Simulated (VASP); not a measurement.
# BaRh2 (Fd-3m) in VASP: notebook, part 2 of 2

VASP 6.6.1. The steps go on from the part before.

## 4. Single point, BLYP+D3(BJ)

This run uses another cell than the first one, of 20.15 Å³/atom, 1.062 times its volume.

File INCAR:

```
AGGAC = 1.0
AGGAX = 1.0
ALDAC = 0.0
ALDAX = 1.0
ALGO = Normal
EDIFF = 1E-6
ENCUT = 520
GGA = B5
ISIF = 2
ISMEAR = -1
IVDW = 12
LASPH = True
LCHARG = False
LREAL = False
LWAVE = False
NBANDS = 49
NELM = 60
PREC = Accurate
SIGMA = 0.15
VDW_A1 = 0.4298
VDW_A2 = 4.2359
VDW_S6 = 1.0
VDW_S8 = 2.6996
```

File KPOINTS:

```
k-points
0
Gamma
  5 5 5
```

File POSCAR:

```
BaRh2
1.0
    0.0000000000      3.9246184504      3.9246184504
    3.9246184504      0.0000000000      3.9246184504
    3.9246184504      3.9246184504      0.0000000000
Ba Rh
2 4
Direct
    0.5000000000      0.5000000000      0.5000000000
    0.7500000000      0.7500000000      0.7500000000
    0.1250000000      0.1250000000      0.6250000000
    0.1250000000      0.6250000000      0.1250000000
    0.1250000000      0.1250000000      0.1250000000
    0.6250000000      0.1250000000      0.1250000000
```

Potentials or basis: VASP PAW PBE potentials, release 64 (Ba_sv, Rh_pv).

Started as:

```sh
$ cat potpaw_PBE.64/Ba_sv/POTCAR potpaw_PBE.64/Rh_pv/POTCAR > POTCAR
$ mpirun -np 1 vasp_std > vasp.out
```

OUTCAR:

```text
EDIFF = 1E-6
   ENCUT = 520
   GGA = B5
   ISIF = 2
   ISMEAR = -1
   IVDW = 12
   LASPH = True
   LREAL = False
   NELM = 60
   PREC = Accurate
 IVDW          = 12

 ion  position               nearest neighbor table
   1  0.500  0.500  0.500-   3 3.25   4 3.25   5 3.25   3 3.25   5 3.25   6 3.25   4 3.25   5 3.25
                             6 3.25   3 3.25   4 3.25   6 3.25   2 3.40   2 3.40   2 3.40   2 3.40
   2  0.750  0.750  0.750-   3 3.25   4 3.25   6 3.25   4 3.25   5 3.25   6 3.25   3 3.25   5 3.25
                             6 3.25   3 3.25   4 3.25   5 3.25   1 3.40   1 3.40   1 3.40   1 3.40
   3  0.125  0.125  0.625-   5 2.78   4 2.78   5 2.78   6 2.78   4 2.78   6 2.78   1 3.25   2 3.25
                             1 3.25   2 3.25   1 3.25   2 3.25
   4  0.125  0.625  0.125-   5 2.78   3 2.78   3 2.78   5 2.78   6 2.78   6 2.78   2 3.25   1 3.25
                             2 3.25   2 3.25   1 3.25   1 3.25
   5  0.125  0.125  0.125-   3 2.78   4 2.78   6 2.78   3 2.78   4 2.78   6 2.78   1 3.25   2 3.25
                             1 3.25   2 3.25   1 3.25   2 3.25
   6  0.625  0.125  0.125-   5 2.78   3 2.78   4 2.78   3 2.78   4 2.78   5 2.78   2 3.25   1 3.25
                             1 3.25   2 3.25   2 3.25   1 3.25

  LATTYP: Found a face centered cubic cell.
 ALAT       =     7.8492369008

  Lattice vectors:

 A1 = (   0.0000000000,   3.9246184504,   3.9246184504)
 A2 = (   3.9246184504,   0.0000000000,   3.9246184504)
 A3 = (   3.9246184504,   3.9246184504,   0.0000000000)

Analysis of symmetry for initial positions (statically):
=====================================================================
 Subroutine PRICEL returns:
 Original cell was already a primitive cell.

 Routine SETGRP: Setting up the symmetry group for a
 face centered cubic supercell.

 Subroutine GETGRP returns: Found 48 space group operations
 (whereof 24 operations were pure point group operations)
 out of a pool of 48 trial point group operations.

The static configuration has the point symmetry T_d .
 The point group associated with its full space group is O_h .

Analysis of symmetry for dynamics (positions and initial velocities):
=====================================================================
 Subroutine PRICEL returns:
 Original cell was already a primitive cell.

 Routine SETGRP: Setting up the symmetry group for a
 face centered cubic supercell.

 Subroutine GETGRP returns: Found 48 space group operations
 (whereof 24 operations were pure point group operations)
 out of a pool of 48 trial point group operations.

The dynamic configuration has the point symmetry T_d .
 The point group associated with its full space group is O_h .

 Subroutine INISYM returns: Found 48 space group operations
 (whereof 24 operations are pure point group operations),
 and found     1 'primitive' translations

----------------------------------------------------------------------------------------

                                     Primitive cell

  volume of cell :     120.8989

  direct lattice vectors                    reciprocal lattice vectors
     0.000000000  3.924618450  3.924618450    -0.127400920  0.127400920  0.127400920
     3.924618450  0.000000000  3.924618450     0.127400920 -0.127400920  0.127400920
     3.924618450  3.924618450  0.000000000     0.127400920  0.127400920 -0.127400920

  length of vectors
     5.550248640  5.550248640  5.550248640     0.220664866  0.220664866  0.220664866
[... 53 lines left out ...]
  0.400000  0.400000  0.000000      6.000000
 -0.400000  0.400000  0.000000     12.000000
 -0.400000  0.400000  0.200000     24.000000
   k-points           NKPTS =     10   k-points in BZ     NKDIM =     10   number of bands    NBANDS=     49
   number of dos      NEDOS =    301   number of ions     NIONS =      6
   total plane-waves  NPLWV =  74088
   dimension x,y,z NGX =    42 NGY =   42 NGZ =   42
   dimension x,y,z NGXF=    84 NGYF=   84 NGZF=   84
   ions per type =               2   4
   NGX,Y,Z   is equivalent  to a cutoff of  12.58, 12.58, 12.58 a.u.
   NGXF,Y,Z  is equivalent  to a cutoff of  25.16, 25.16, 25.16 a.u.
 SYSTEM =  unknown system
   PREC   = accura    normal or accurate (medium, high low for compatibility)
   ISTART =      0    job   : 0-new  1-cont  2-samecut
   ICHARG =      2    charge: 1-file 2-atom 10-const
   ISPIN  =      1    spin polarized calculation?
   LNONCOLLINEAR =      F non collinear calculations
   LSORBIT =      F    spin-orbit coupling
   LASPH  =      T    aspherical Exc in radial PAW
   ENCUT  =  520.0 eV  38.22 Ry    6.18 a.u.  10.32 10.32 10.32*2*pi/ulx,y,z
   NELM   =     60;   NELMIN=  2; NELMDL= -5     # of ELM steps
   EDIFF  = 0.1E-05   stopping-criterion for ELM
   LREAL  =      F    real-space projection
   EDIFFG = 0.1E-04   stopping-criterion for IOM
   NSW    =      0    number of steps for IOM
   IBRION =     -1    ionic relax: 0-MD 1-quasi-New 2-CG
   NFREE  =      0    steps in history (QN), initial steepest desc. (CG)
   ISIF   =      2    stress and relaxation
   ISYM   =      2    0-nonsym 1-usesym 2-fastsym
   POTIM  = 0.5000    time-step for ionic-motion
   TEBEG  =    0.0;   TEEND  =   0.0 temperature during run
   PSTRESS=    0.0 pullay stress
   NELECT =      80.0000    total number of electrons
   NUPDOWN=      -1.0000    fix difference up-down
   EMIN   =  10.00;   EMAX   =-10.00  energy-range for DOS
   EFERMI =   0.00;   METHOD = LEGACY
   ISMEAR =    -1;   SIGMA  =   0.15  broadening in eV -4-tet -1-fermi 0-gaus
   EFERMI_NEDOS =   21; number of points for ismear=-14 and -15
   IALGO  =     38    algorithm
   IMIX   =      4    mixing-type and parameters
     AMIX     =   0.40;   BMIX     =  1.00
     AMIX_MAG =   1.60;   BMIX_MAG =  1.00
  volume/ion in A,a.u.               =      20.15       135.98
  Fermi-wavevector in a.u.,A,eV,Ry     =   1.426584  2.695853 27.689792  2.035142
  Thomas-Fermi vector in A             =   2.546845
   LORBIT       =      0    0 simple, 1 ext, 2 COOP (PROOUT), +10 PAW based schemes
   GGA     = B5    functional components
   LHFCALC =     F    Hartree Fock is set to
   AEXX    =    0.0000 exact exchange contribution
   IVDW    =    12    specifies the selected vdW correction
   LEPSILON=     F    determine dielectric tensor
   LRPA    =     F    only Hartree local field effects (RPA)
 non-spin polarized calculation
  energy-cutoff  :      520.00
  volume of cell :      120.90
 maximum number of plane-waves:      3287
 NGX is ok and might be reduce to    42
   NGX = 21   NGY = 21   NGZ = 21

 number of electron      79.9999996 magnetization

 Free energy of the ion-electron system (eV)
  ---------------------------------------------------
  ext. energy  EPLUGINS =         0.00000000
  ---------------------------------------------------
  free energy    TOTEN  =       -28.11819043 eV

  energy without entropy =      -27.63494172  energy(sigma->0) =      -27.87656608

 E-fermi :   7.4323     XC(G=0): -11.1690

 val. band max:        7.3337990065   @ k =  -0.4000   0.4000   0.2000
 cond. band min:       7.4608748073   @ k =  -0.4000   0.4000   0.0000
 fundamental gap:      0.1270758007
 Fermi energy:         7.4322536103

 k-point     1 :       0.0000    0.0000    0.0000
  band No.  band energies     occupation
      1     -38.3653      2.00000
      2     -38.0557      2.00000
      3     -38.0557      2.00000
      4     -38.0557      2.00000
      5     -37.9019      2.00000
      6     -37.9019      2.00000
[... 509 lines left out ...]
     48      11.7984      0.00000
     49      12.2287      0.00000

------------------------ aborting loop because EDIFF is reached ----------------------------------------

 Edisp (eV)   -7.27665

 E8    (eV) :    -5.6804

  FORCE on cell =-STRESS in cart. coord.  units (eV):
  Direction    XX          YY          ZZ          XY          YZ          ZX
  --------------------------------------------------------------------------------------
  -------------------------------------------------------------------------------------
  Total       1.60333     1.60333     1.60333     0.00000    -0.00000     0.00000
  in kB      21.24767    21.24767    21.24767     0.00000    -0.00000     0.00000
  external pressure =       21.25 kB  Pullay stress =        0.00 kB

 VOLUME and BASIS-vectors are now :
 -----------------------------------------------------------------------------
  energy-cutoff  :      520.00
  volume of cell :      120.90
      direct lattice vectors                 reciprocal lattice vectors
     0.000000000  3.924618450  3.924618450    -0.127400920  0.127400920  0.127400920
     3.924618450  0.000000000  3.924618450     0.127400920 -0.127400920  0.127400920
     3.924618450  3.924618450  0.000000000     0.127400920  0.127400920 -0.127400920

 POSITION                                       TOTAL-FORCE (eV/Angst)
 -----------------------------------------------------------------------------------
      3.92462      3.92462      3.92462         0.000000      0.000000      0.000000
      5.88693      5.88693      5.88693        -0.000000     -0.000000     -0.000000
      2.94346      2.94346      0.98115         0.000000     -0.000000     -0.000000
      2.94346      0.98115      2.94346        -0.000000     -0.000000     -0.000000
      0.98115      0.98115      0.98115         0.000000      0.000000     -0.000000
      0.98115      2.94346      2.94346        -0.000000      0.000000     -0.000000
 -----------------------------------------------------------------------------------
    total drift:                                0.000000      0.000000      0.000000

  FREE ENERGIE OF THE ION-ELECTRON SYSTEM (eV)
  ---------------------------------------------------
  free  energy   TOTEN  =       -35.3948438167 eV

  energy  without entropy=      -34.9115951089  energy(sigma->0) =      -35.15321946
```

It took 1.9 min on 1 thread of Intel Xeon Platinum 8488C (Sapphire Rapids), shared host; peak memory 0.27 GiB.

What came out:

```
Free energy                : -35.3948 eV
Pressure                   : 2.1 GPa
Band gap on the k mesh     : none (metal or under the smearing width)
Dispersion energy per atom : -1.213 eV
```

Levels at points of the mesh, in eV from the Fermi level:
```csv
k point,band 37,band 38,band 39,band 40,band 41,band 42,band 43,band 44
"(0.00, 0.00, 0.00)",-0.37,-0.37,0.51,0.51,1.34,1.34,1.34,2.37
```

Caveat: the PAW data sets were made with another functional, which shifts forces and pressure a little; pairwise dispersion overbinds metals, which lowers pressure and volume. The run has no spin-orbit coupling, so splittings on Ba are missing.

## 5. The runs side by side

```csv
level,potentials or basis,cell,gap on the mesh (eV),pressure (GPa)
LDA,"VASP PAW LDA potentials, release 64 (Ba_sv, Rh_pv)","Fd-3m, 18.98 Å³/atom",none,2.8
PBEsol,"VASP PAW PBE potentials, release 64 (Ba_sv, Rh_pv)","Fd-3m, 19.53 Å³/atom",none,2.2
BLYP+D3(BJ),"VASP PAW PBE potentials, release 64 (Ba_sv, Rh_pv)","Fd-3m, 20.15 Å³/atom",none,2.1
```

Alike in all rows: task single point; no spin polarisation; k mesh 5 × 5 × 5; cutoff (eV) 520; smearing fermi-dirac 0.15 eV.

Caveats: the PAW data sets were made with another functional, which shifts forces and pressure a little (some runs); pairwise dispersion overbinds metals, which lowers pressure and volume (some runs).

Absolute energies hang on the potentials; compare differences alone.
